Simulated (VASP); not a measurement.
# SrFeO3 (Pm-3m) in VASP: a series of runs, part 3 of 3

VASP 6.6.1. The steps go on from the part before.

### 5 Single point, BLYP+D3(BJ), collinear spin, ferromagnetic start

This run uses another cell than the first one, of 11.20 Å³/atom.

INCAR reads:

```
PREC = Accurate
ENCUT = 700
EDIFF = 1E-6
ISMEAR = -1
SIGMA = 0.05
LREAL = F
LASPH = T
NELM = 200
ALGO = Normal
ISIF = 2
LWAVE = F
LCHARG = T
ISPIN = 2
MAGMOM = 0 4.5 0 0 0
LORBIT = 11
LMAXMIX = 4
GGA = B5
ALDAX = 1.0
AGGAX = 1.0
AGGAC = 1.0
ALDAC = 0.0
IVDW = 12
VDW_S6 = 1.0
VDW_S8 = 2.6996
VDW_A1 = 0.4298
VDW_A2 = 4.2359
LELF = T
LVHAR = T
NBANDS = 34
GGA_COMPAT = F
```

KPOINTS reads:

```
regular mesh
0
Gamma
  7 7 7
```

POSCAR reads:

```
SrFeO3
1.0
    3.8256417787      0.0000000000      0.0000000000
    0.0000000000      3.8256417787      0.0000000000
    0.0000000000      0.0000000000      3.8256417787
Sr Fe O
1 1 3
Direct
    0.0000000000      0.0000000000      0.0000000000
    0.5000000000      0.5000000000      0.5000000000
    0.0000000000      0.5000000000      0.5000000000
    0.5000000000      0.0000000000      0.5000000000
    0.5000000000      0.5000000000      0.0000000000
```

Potentials or basis: VASP PAW PBE potentials, release 64 (Sr_sv, Fe_sv, O).

Run with:

```bash
> cat potpaw_PBE.64/Sr_sv/POTCAR potpaw_PBE.64/Fe_sv/POTCAR potpaw_PBE.64/O/POTCAR > POTCAR
> mpirun -np 1 vasp_std > vasp.out
```

OUTCAR:

```text
PREC = Accurate
   ENCUT = 700
   EDIFF = 1E-6
   ISMEAR = -1
   LREAL = F
   LASPH = T
   NELM = 200
   ISIF = 2
   ISPIN = 2
   LORBIT = 11
   GGA = B5
   IVDW = 12
 IVDW          = 12

 ion  position               nearest neighbor table
   1  0.000  0.000  0.000-   3 2.71   4 2.71   5 2.71   3 2.71   4 2.71   3 2.71   5 2.71   3 2.71
                             4 2.71   5 2.71   4 2.71   5 2.71   2 3.31   2 3.31   2 3.31   2 3.31
   2  0.500  0.500  0.500-   3 1.91   4 1.91   5 1.91   5 1.91   4 1.91   3 1.91   1 3.31   1 3.31
                             1 3.31   1 3.31   1 3.31   1 3.31   1 3.31   1 3.31
   3  0.000  0.500  0.500-   2 1.91   2 1.91   1 2.71   1 2.71   1 2.71   1 2.71
   4  0.500  0.000  0.500-   2 1.91   2 1.91   1 2.71   1 2.71   1 2.71   1 2.71
   5  0.500  0.500  0.000-   2 1.91   2 1.91   1 2.71   1 2.71   1 2.71   1 2.71

  LATTYP: Found a simple cubic cell.
 ALAT       =     3.8256417787

  Lattice vectors:

 A1 = (   3.8256417787,   0.0000000000,   0.0000000000)
 A2 = (   0.0000000000,   3.8256417787,   0.0000000000)
 A3 = (   0.0000000000,   0.0000000000,   3.8256417787)

Analysis of symmetry for initial positions (statically):
=====================================================================
 Subroutine PRICEL returns:
 Original cell was already a primitive cell.

 Routine SETGRP: Setting up the symmetry group for a
 simple cubic supercell.

 Subroutine GETGRP returns: Found 48 space group operations
 (whereof 48 operations were pure point group operations)
 out of a pool of 48 trial point group operations.

The static configuration has the point symmetry O_h .

Analysis of symmetry for dynamics (positions and initial velocities):
=====================================================================
 Subroutine PRICEL returns:
 Original cell was already a primitive cell.

 Routine SETGRP: Setting up the symmetry group for a
 simple cubic supercell.

 Subroutine GETGRP returns: Found 48 space group operations
 (whereof 48 operations were pure point group operations)
 out of a pool of 48 trial point group operations.

The dynamic configuration has the point symmetry O_h .

Analysis of structural, dynamic, and magnetic symmetry:
=====================================================================
 Subroutine PRICEL returns:
 Original cell was already a primitive cell.

 Routine SETGRP: Setting up the symmetry group for a
 simple cubic supercell.

 Subroutine GETGRP returns: Found 48 space group operations
 (whereof 48 operations were pure point group operations)
 out of a pool of 48 trial point group operations.

The overall configuration has the point symmetry O_h .

 Subroutine INISYM returns: Found 48 space group operations
 (whereof 48 operations are pure point group operations),
 and found     1 'primitive' translations

----------------------------------------------------------------------------------------

                                     Primitive cell

  volume of cell :      55.9903

  direct lattice vectors                    reciprocal lattice vectors
     3.825641779  0.000000000  0.000000000     0.261394050  0.000000000  0.000000000
     0.000000000  3.825641779  0.000000000     0.000000000  0.261394050  0.000000000
     0.000000000  0.000000000  3.825641779     0.000000000  0.000000000  0.261394050

  length of vectors
[... 87 lines left out ...]
   IBRION =     -1    ionic relax: 0-MD 1-quasi-New 2-CG
   NFREE  =      0    steps in history (QN), initial steepest desc. (CG)
   ISIF   =      2    stress and relaxation
   ISYM   =      2    0-nonsym 1-usesym 2-fastsym
   POTIM  = 0.5000    time-step for ionic-motion
   TEBEG  =    0.0;   TEEND  =   0.0 temperature during run
   PSTRESS=    0.0 pullay stress
   NELECT =      44.0000    total number of electrons
   NUPDOWN=      -1.0000    fix difference up-down
   EMIN   =  10.00;   EMAX   =-10.00  energy-range for DOS
   EFERMI =   0.00;   METHOD = LEGACY
   ISMEAR =    -1;   SIGMA  =   0.05  broadening in eV -4-tet -1-fermi 0-gaus
   EFERMI_NEDOS =   21; number of points for ismear=-14 and -15
   IALGO  =     38    algorithm
   IMIX   =      4    mixing-type and parameters
     AMIX     =   0.40;   BMIX     =  1.00
     AMIX_MAG =   1.60;   BMIX_MAG =  1.00
  volume/ion in A,a.u.               =      11.20        75.57
  Fermi-wavevector in a.u.,A,eV,Ry     =   1.510734  2.854874 31.052823  2.282318
  Thomas-Fermi vector in A             =   2.620885
   LORBIT       =     11    0 simple, 1 ext, 2 COOP (PROOUT), +10 PAW based schemes
   GGA     = B5    functional components
   LHFCALC =     F    Hartree Fock is set to
   AEXX    =    0.0000 exact exchange contribution
   IVDW    =    12    specifies the selected vdW correction
   LEPSILON=     F    determine dielectric tensor
   LRPA    =     F    only Hartree local field effects (RPA)
 spin polarized calculation
  energy-cutoff  :      700.00
  volume of cell :       55.99
 maximum number of plane-waves:      2373
 NGX is ok and might be reduce to    36
   NGX = 17   NGY = 17   NGZ = 17

 number of electron      43.9999993 magnetization       3.2182242

 Free energy of the ion-electron system (eV)
  ---------------------------------------------------
  ext. energy  EPLUGINS =         0.00000000
  ---------------------------------------------------
  free energy    TOTEN  =       -32.96779305 eV

  energy without entropy =      -32.95547687  energy(sigma->0) =      -32.96163496

 E-fermi :   5.4476     XC(G=0): -11.1118

 val. band max:        5.4452151145   @ k =   0.1429   0.1429   0.0000
 cond. band min:       5.4730930009   @ k =   0.2857   0.1429   0.1429
 fundamental gap:      0.0278778863
 Fermi energy:         5.4476017539

 spin component 1

 k-point     1 :       0.0000    0.0000    0.0000
  band No.  band energies     occupation
      1     -84.1646      1.00000
      2     -50.3616      1.00000
      3     -50.3616      1.00000
      4     -50.3616      1.00000
      5     -27.6176      1.00000
      6     -13.2782      1.00000
[... 729 lines left out ...]
     33      20.2405      0.00000
     34      20.2405      0.00000
 Fermi energy:         5.4476017539

 spin component 2

 k-point     1 :       0.0000    0.0000    0.0000
  band No.  band energies     occupation
      1     -81.0007      1.00000
      2     -47.3080      1.00000
      3     -47.3080      1.00000
      4     -47.3080      1.00000
      5     -27.6093      1.00000
      6     -13.0273      1.00000
[... 729 lines left out ...]
     33      20.4441      0.00000
     34      20.4449      0.00000

------------------------ aborting loop because EDIFF is reached ----------------------------------------

 Edisp (eV)   -2.39388

 E8    (eV) :    -1.7360

  FORCE on cell =-STRESS in cart. coord.  units (eV):
  Direction    XX          YY          ZZ          XY          YZ          ZX
  --------------------------------------------------------------------------------------
  -------------------------------------------------------------------------------------
  Total       0.02325     0.02325     0.02325    -0.00000     0.00000     0.00000
  in kB       0.66532     0.66532     0.66532    -0.00000     0.00000     0.00000
  external pressure =        0.67 kB  Pullay stress =        0.00 kB

 VOLUME and BASIS-vectors are now :
 -----------------------------------------------------------------------------
  energy-cutoff  :      700.00
  volume of cell :       55.99
      direct lattice vectors                 reciprocal lattice vectors
     3.825641779  0.000000000  0.000000000     0.261394050  0.000000000  0.000000000
     0.000000000  3.825641779  0.000000000     0.000000000  0.261394050  0.000000000
     0.000000000  0.000000000  3.825641779     0.000000000  0.000000000  0.261394050

 POSITION                                       TOTAL-FORCE (eV/Angst)
 -----------------------------------------------------------------------------------
      0.00000      0.00000      0.00000         0.000000      0.000000      0.000000
      1.91282      1.91282      1.91282         0.000000      0.000000      0.000000
      0.00000      1.91282      1.91282         0.000000      0.000000      0.000000
      1.91282      0.00000      1.91282         0.000000      0.000000      0.000000
      1.91282      1.91282      0.00000         0.000000      0.000000      0.000000
 -----------------------------------------------------------------------------------
    total drift:                                0.000000      0.000000      0.000000

  FREE ENERGIE OF THE ION-ELECTRON SYSTEM (eV)
  ---------------------------------------------------
  free  energy   TOTEN  =       -35.3616730048 eV

  energy  without entropy=      -35.3493568316  energy(sigma->0) =      -35.35551492

 total charge

# of ion       s       p       d       tot
------------------------------------------
    1        1.999   5.824   0.216   8.040
    2        2.153   6.057   5.325  13.534
    3        1.556   3.457   0.000   5.012
    4        1.556   3.457   0.000   5.012
    5        1.556   3.457   0.000   5.012
--------------------------------------------------
tot          8.819  22.251   5.541  36.611

 magnetization (x)

# of ion       s       p       d       tot
------------------------------------------
    1        0.001   0.005   0.005   0.011
    2        0.008   0.007   2.567   2.582
    3        0.009   0.133   0.000   0.142
    4        0.009   0.133   0.000   0.142
    5        0.009   0.133   0.000   0.142
--------------------------------------------------
tot          0.038   0.411   2.572   3.020
```

It took 1.8 min on 1 thread of Intel Xeon 6975P-C (Granite Rapids), shared host; peak memory 0.29 GiB.

What came out:

```
Free energy                                           : -35.3617 eV
Pressure                                              : 0.1 GPa
Net moment                                            : 3.22 μB per cell
Site moments                                          : Sr +0.01; Fe +2.58; O +0.14 μB
Valence electrons inside the program's atomic spheres : Sr 8.04; Fe 13.53; O 5.01
Dispersion energy per atom                            : -0.479 eV
```

Caveat: the PAW data sets were made with another functional, which shifts forces and pressure a little; a cell with one magnetic atom can't hold antiferromagnetic order, which such compounds often take; semilocal functionals often make such compounds metallic where correlation or magnetic order opens a gap, which also shifts bond lengths. With open d or f shells a metallic result of BLYP can be an artefact of self-interaction; +U or a hybrid may open a gap.

### 6 Overview

| task | level | potentials or basis | cell | gap on the mesh (eV) | pressure (GPa) | moment (μB) |
| --- | --- | --- | --- | --- | --- | --- |
| single point | PBEsol+D3(BJ) | VASP PAW PBE potentials, release 64 (Sr_sv, Fe_sv, O) | a = 3.755 Å, 5 atoms | none | 0.0 | 3.18 |
| single point | LDA | VASP PAW LDA potentials, release 64 (Sr_sv, Fe_sv, O) | a = 3.729 Å, 5 atoms | none | 0.0 | 2.94 |
| relaxation of cell and atoms | LDA | VASP PAW LDA potentials, release 64 (Sr_sv, Fe_sv, O) | relaxed from a = 3.829 Å, 5 atoms | none | -0.1 | 2.94 |
| single point | BLYP+D3(BJ) | VASP PAW PBE potentials, release 64 (Sr_sv, Fe_sv, O) | a = 3.826 Å, 5 atoms | none | 0.1 | 3.22 |

Alike in all rows: spin collinear, ferromagnetic start; k mesh 7 × 7 × 7; cutoff (eV) 700; smearing fermi-dirac 0.05 eV.

Caveats: a cell with one magnetic atom can't hold antiferromagnetic order, which such compounds often take; semilocal functionals often make such compounds metallic where correlation or magnetic order opens a gap, which also shifts bond lengths; the PAW data sets were made with another functional, which shifts forces and pressure a little (at least some runs).

Total energies depend on the potentials used, so only differences within one code and one set of settings carry meaning.

The gap in the log of VASP goes by the Fermi energy; the results here count the filled bands.